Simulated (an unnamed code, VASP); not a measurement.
# ReS2 in two plane-wave programs, part 2 of 2

One calculation is typed for both programs; each brings its own data sets. How far apart do they land? The cell is taken from a series of runs on this material, whose earlier steps may have relaxed, scaled, displaced or heated it; both programs get it as it stands.

VASP 6.6.1 and the unnamed code.

So far: Starting point; VASP: single point, PBEsol, spin-orbit coupling.

**3. The unnamed code: single point, PBEsol, spin-orbit coupling**

Level of this step: the unnamed code beside VASP: Kohn-Sham DFT, plane waves, PBEsol, spin-orbit coupling (unnamed code).

The unnamed code runs on its PAW fully relativistic soft_1 files.

The same cell, functional and mesh now go to the unnamed code, which takes its cutoff from its data sets.

input.yaml reads:

```yaml
crystal:
  lattice:
    - [6.2863199352, -0.0065822707, -0.0133210011]
    - [3.0812032469, 5.5966790683, 0.013493774]
    - [0.0980675933, 3.3592089602, 11.575734164]
  atoms:
    - { symbol: Re, position: [0.238289218, 0.9638996182, 0.7512609566] }
    - { symbol: Re, position: [0.7382095896, 0.4639620037, 0.25126835] }
    - { symbol: Re, position: [0.2617904104, 0.5360379963, 0.74873165] }
    - { symbol: Re, position: [0.8118137687, 0.9352487276, 0.7536378741] }
    - { symbol: Re, position: [0.6882631685, 0.5646895459, 0.7463550335] }
    - { symbol: Re, position: [0.761710782, 0.0361003818, 0.2487390434] }
    - { symbol: Re, position: [0.3117368315, 0.4353104541, 0.2536449665] }
    - { symbol: Re, position: [0.1881862313, 0.0647512724, 0.2463621259] }
    - { symbol: S, position: [0.8968269527, 0.722846501, 0.6148732704] }
    - { symbol: S, position: [0.3967520051, 0.2229034684, 0.1148825143] }
    - { symbol: S, position: [0.6463434041, 0.2177237833, 0.4001229663] }
    - { symbol: S, position: [0.8535762501, 0.2823366677, 0.0998856169] }
    - { symbol: S, position: [0.4036337057, 0.2170241141, 0.6471669393] }
    - { symbol: S, position: [0.0964441868, 0.2829162002, 0.852824983] }
    - { symbol: S, position: [0.5963662943, 0.7829758859, 0.3528330607] }
    - { symbol: S, position: [0.1031730473, 0.277153499, 0.3851267296] }
    - { symbol: S, position: [0.8616836072, 0.2574598854, 0.6337442456] }
    - { symbol: S, position: [0.6383949369, 0.2424773005, 0.8662504518] }
    - { symbol: S, position: [0.1383163928, 0.7425401146, 0.3662557544] }
    - { symbol: S, position: [0.3536565959, 0.7822762167, 0.5998770337] }
    - { symbol: S, position: [0.1464237499, 0.7176633323, 0.9001143831] }
    - { symbol: S, position: [0.3616050631, 0.7575226995, 0.1337495482] }
    - { symbol: S, position: [0.6032479949, 0.7770965316, 0.8851174857] }
    - { symbol: S, position: [0.9035558132, 0.7170837998, 0.147175017] }
kpoints:
  mp_grid: { grid: [4, 4, 2] }
  band_path:
    path:
      - [[0.5, 0.0, 0.0], [0.0, 0.0, 0.0], [0.0, 0.0, -0.5]]
      - [[0.5, 0.0, -0.5], [0.0, 0.0, 0.0], [0.0, 0.5, 0.5]]
      - [[0.5, 0.5, 0.5], [0.0, 0.0, 0.0], [0.0, 0.5, 0.0]]
      - [[0.5, 0.5, 0.0], [0.0, 0.0, 0.0]]
    npoints: 5
scf:
  occupations: { method: fixed }
  n_extra_bands: 56
hamiltonian:
  xc: pbesol
  pseudopotentials: { kind: paw_fr, paw: { folder: soft_1 }, xc_functional: pbe }
magnetization:
  noncollinear: true
  spin_orbit: true
output:
  optics:
    e_range: [0, 6]
    de: 0.025
    sigma: 0.1
    nscf_kmesh: { grid: [4, 4, 2] }
    kdotp_interpolation: "on"
    bands: { spectra_wanted_up_to: 6 }
  write_bands: true
```

Launch:

```bash
> dft run input.yaml --threads 8 --pin off --max-ram 24576MiB --backend cpu --events-out ev --progress --plain --runs-dir out
```

Numbers of over 12 decimals in the logs are rounded to 6 here.

What it wrote:

```text
scf.n_extra_bands = 56 over 216 filled bands (N_el = 216.0): the run solves 272 bands
Engine: dft, aarch64-unknown-linux-gnu
Pseudopotentials: kind: paw_fr
Pseudopotential: Re, paw, valence charge 15, recommended cutoff 420 eV (normal), soft_1/Re.paw
Pseudopotential: S, paw, valence charge 6, recommended cutoff 420 eV (normal), soft_1/S.paw
Functional definition: PBEsol
  exchange = pbesol_x
  correlation = pbesol_c
non-collinear run that drives no moment, with spin-orbit: no starting moment large enough to seed its density (crystal.atoms[].spin), no starting occupations that ask for one, no magnetisation constraint and no magnetic field, so the semilocal B_xc is pinned to zero
Crystal: 24 atoms, lattice volume = 407.083 Å³
Basis set: ecut = 420 eV, 7959 PW (Γ)
Bands: 272, of which v1, the nominal top of the filled ones, is band 216 counted from 1 (215 counted from 0)
Symmetry: 2 space group operations + 2 with time reversal
Magnetic group: BNS 2.5 (UNI 5), of the structure as read, at distance tolerance 7.4e-5 Å
k-points: 20 of 32
Projection manifold: j_resolved (fully-relativistic pseudo-atomic orbitals)
Non-local potential: Re, projectors of the file, resolved by j, l = 0: 3, l = 1: 4, l = 2: 4, l = 3: 2
Non-local potential: S, projectors of the file, resolved by j, l = 0: 2, l = 1: 4, l = 2: 2
PAW form: soft (Blöchl's): semilocal exchange-correlation on the pseudo side does not see the compensation charge
PAW frozen core: Re, regenerated for the run's functional, and the local potential with it (the file was generated under x = pbe(κ = 0.804, μ = 0.219515), c = pbe(β = 0.066725))
PAW frozen core: S, regenerated for the run's functional, and the local potential with it (the file was generated under x = pbe(κ = 0.804, μ = 0.219515), c = pbe(β = 0.066725))
PAW one-centre angular grid: Re, 590 points (default); XC on 64 Gauss nodes
PAW one-centre angular grid: S, 110 points (default); XC on 64 Gauss nodes
Initial density: superposition of atomic densities (chi_scale 0.1, normalization cell, long waves kept (reshape's long-wave potential 0.08 eV rms))
Initial wavefunctions: pseudopotential atomic-orbital guess
Functional: x = pbesol(κ = 0.804, μ = 0.123457), c = pbesol(β = 0.046)
SCF iter   1: F=—  HF=-100303.431039 eV  |F-HF|=—  |Δ(HF+E_count)|=         —  Δρ=6.83e-2  dr2=7.10e1  dr2_m=0.00e0 (ungated)  ethr=3.10e-3  |M|=0.00e0 ∫|m|=0.00e0 μB  |m|>n=0.0e0 m-floor=0.0e0 τ_xc=0.0e0  β_m=0.30  ⟨swp⟩=5.2  Hψ=12733  notcnv=0  defer=998
preconditioner: auto → Resta (q_TF=auto, 2.455 Å⁻¹)  ε∞=8.1  [insulator: Δε(μ)=0.535 eV  Ē_g=8.488 eV  n_scr=108 (ndim 8)  ℏωp=22.7 eV  f_vac=0.000  ε∞_Penn≈8.1]
spin=Noncollinear: Resta preconditioning applied to the charge; magnetization (m_x, m_y, m_z) channels mix plain (no charge-response kernel on spin).
SCF iter   2: F=—  HF=-100294.843973 eV  |F-HF|=—  |Δ(HF+E_count)|=    8.59e0  Δρ=3.66e-2  dr2=1.60e1  dr2_m=0.00e0 (ungated)  ethr=3.10e-3  |M|=0.00e0 ∫|m|=0.00e0 μB  |m|>n=0.0e0 m-floor=0.0e0 τ_xc=0.0e0  β_m=0.41  ⟨swp⟩=3.4  Hψ=4098  notcnv=0  defer=1012
SCF iter   3: F=—  HF=-100291.887741 eV  |F-HF|=—  |Δ(HF+E_count)|=    2.96e0  Δρ=1.84e-2  dr2=2.62e0  dr2_m=0.00e0 (ungated)  ethr=3.10e-3  |M|=0.00e0 ∫|m|=0.00e0 μB  |m|>n=0.0e0 m-floor=0.0e0 τ_xc=0.0e0  β_m=0.57  ⟨swp⟩=3.3  Hψ=3708  notcnv=0  defer=1026
SCF iter   4: F=—  HF=-100291.164922 eV  |F-HF|=—  |Δ(HF+E_count)|=   7.23e-1  Δρ=4.37e-3  dr2=1.07e-1  dr2_m=0.00e0 (ungated)  ethr=1.21e-3  |M|=0.00e0 ∫|m|=0.00e0 μB  |m|>n=0.0e0 m-floor=0.0e0 τ_xc=0.0e0  β_m=0.74  ⟨swp⟩=3.0  Hψ=4169  notcnv=0  defer=1040
SCF iter   5: F=—  HF=-100291.170344 eV  |F-HF|=—  |Δ(HF+E_count)|=   5.42e-3  Δρ=3.49e-3  dr2=1.14e-1  dr2_m=0.00e0 (ungated)  ethr=4.96e-5  |M|=0.00e0 ∫|m|=0.00e0 μB  |m|>n=0.0e0 m-floor=0.0e0 τ_xc=0.0e0  β_m=0.74  ⟨swp⟩=4.4  Hψ=5134  notcnv=0  defer=1040
SCF iter   6: F=—  HF=-100291.161328 eV  |F-HF|=—  |Δ(HF+E_count)|=   9.02e-3  Δρ=7.99e-4  dr2=4.42e-3  dr2_m=0.00e0 (ungated)  ethr=4.96e-5  |M|=0.00e0 ∫|m|=0.00e0 μB  |m|>n=0.0e0 m-floor=0.0e0 τ_xc=0.0e0  β_m=0.85  ⟨swp⟩=3.4  Hψ=3443  notcnv=0  defer=1040
SCF iter   7: F=—  HF=-100291.162720 eV  |F-HF|=—  |Δ(HF+E_count)|=   1.39e-3  Δρ=2.62e-4  dr2=2.97e-4  dr2_m=0.00e0 (ungated)  ethr=2.05e-6  |M|=0.00e0 ∫|m|=0.00e0 μB  |m|>n=0.0e0 m-floor=0.0e0 τ_xc=0.0e0  β_m=0.92  ⟨swp⟩=2.0  Hψ=3558  notcnv=0  defer=1040
SCF iter   8: F=—  HF=-100291.163001 eV  |F-HF|=—  |Δ(HF+E_count)|=   2.81e-4  Δρ=6.46e-5  dr2=2.51e-5  dr2_m=0.00e0 (ungated)  ethr=1.37e-7  |M|=0.00e0 ∫|m|=0.00e0 μB  |m|>n=0.0e0 m-floor=0.0e0 τ_xc=0.0e0  β_m=0.96  ⟨swp⟩=2.0  Hψ=3741  notcnv=0  defer=1040
[...]
k-point 1: bands = [... 212 lower, 11.9657, 11.9657, 11.9657, 11.9657, 13.1763, 13.1763, 13.1764, 13.1764, ... 52 higher]
  k-point 2: bands = [... 212 lower, 11.7711, 11.7711, 11.8625, 11.8625, 13.2823, 13.2823, 13.3386, 13.3386, ... 52 higher]
  k-point 19: bands = [... 212 lower, 11.4522, 11.4522, 11.4523, 11.4523, 13.2887, 13.2887, 13.2887, 13.2887, ... 52 higher]
```

Wall time 76 min (8 threads of Arm Neoverse V2, shared host); peak memory 13 GiB.

**4. Comparison**

Known differences besides the potentials themselves: spin-orbit coupling enters by fully relativistic files in the unnamed code and inside the spheres in VASP; fixed occupations in the unnamed code, narrow Gaussian smearing in VASP; the data sets hold 216 valence electrons in the unnamed code (on its PAW fully relativistic soft_1 files) and 152 in VASP; the cutoff is 420 eV in the unnamed code and 520 eV in VASP; the unnamed code makes its cores anew for this functional, VASP keeps those of its PBE data sets. Total energies have different zeros and are not compared.

The two programs side by side:

```csv
quantity,unnamed code,VASP,difference
gap on the k mesh (eV),1.013,1.031,-0.018
```

A gap on the mesh is an upper bound, since the band edges may lie between its points.

**5. Summary of results**

```
difference in gap on the k mesh (single point, PBEsol, spin-orbit coupling) : -0.018 eV
```

**Reading.** The difference in gap on the k mesh is -0.018 eV (single point, PBEsol, spin-orbit coupling), within the 0.08 eV picked in this series as the mark of a large difference. The data sets hold unlike numbers of valence electrons (216 in the unnamed code and 152 in VASP), so part of the differences may come from the potentials. How closely two codes agree says nothing of how well the functional describes the real material.

[Lines on the potential files, build, host, timing and source positions are cut from VASP's logs without a mark.]

[Logs are printed without paths, hosts, clocks, repeated set-up lines and the standing remarks that a program may print on its own settings, such as how far it seeks lower states.]

[Hosts, paths, dates, database ids (printed as entryN), source tags and the programs' standing remarks are cut or masked in the printed files.]

[VASP runs that did not converge can be left out without a line of their own.]
